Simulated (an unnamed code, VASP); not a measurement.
**AlW (an interface model): VASP beside the unnamed code**

```
W Al
1.0
     2.82658   -0.00043   -0.04921
    -0.00043    2.82658   -0.04921
    13.89901   13.89901   19.48888
W Al
5 5
Direct
  0.44333 0.44333 0.02298
  0.38787 0.38787 0.12580
  0.36709 0.36709 0.22473
  0.34632 0.34632 0.32365
  0.29086 0.29086 0.42647
  0.33295 0.33295 0.52184
  0.34494 0.34494 0.62467
  0.36709 0.36709 0.72473
  0.38925 0.38925 0.82478
  0.40124 0.40124 0.92761
```

Alike in both runs: functional PBEsol; k mesh 12 × 12 × 2; occupations gaussian, width 0.1 eV; no spin polarisation.

The unnamed code relaxed the structure, and its values are those at the end. VASP's run is a single point on that final structure, the one shown.

|  | VASP | unnamed code |
| --- | --- | --- |
| version | VASP 6.6.1 | unnamed code |
| potentials or method | VASP PAW PBE potentials, release 64 (W_sv, Al) | scalar-relativistic, plane waves, PAW |
| plane-wave cutoff (eV) | 520 | 420 |
| valence electrons in the cell | 85 | 85 |

|  | VASP | unnamed code | unnamed code less VASP |
| --- | --- | --- | --- |
| gap on the k mesh at the Fermi level (eV) | none | none | - |
| pressure (GPa) | -0.7 | -1.0 | -0.32 |
| rms of the force components (eV/Å) | 0.007 | 0.001 | -0.0061 |

A gap of «none» marks a metal or a gap that the smearing closes. With one functional, cell and mesh, what is left measures potentials, basis and numerics.

Caveats: the PAW data sets were made with another functional, which shifts forces and pressure a little (VASP). The runs have no spin-orbit coupling, so splittings on W are missing.
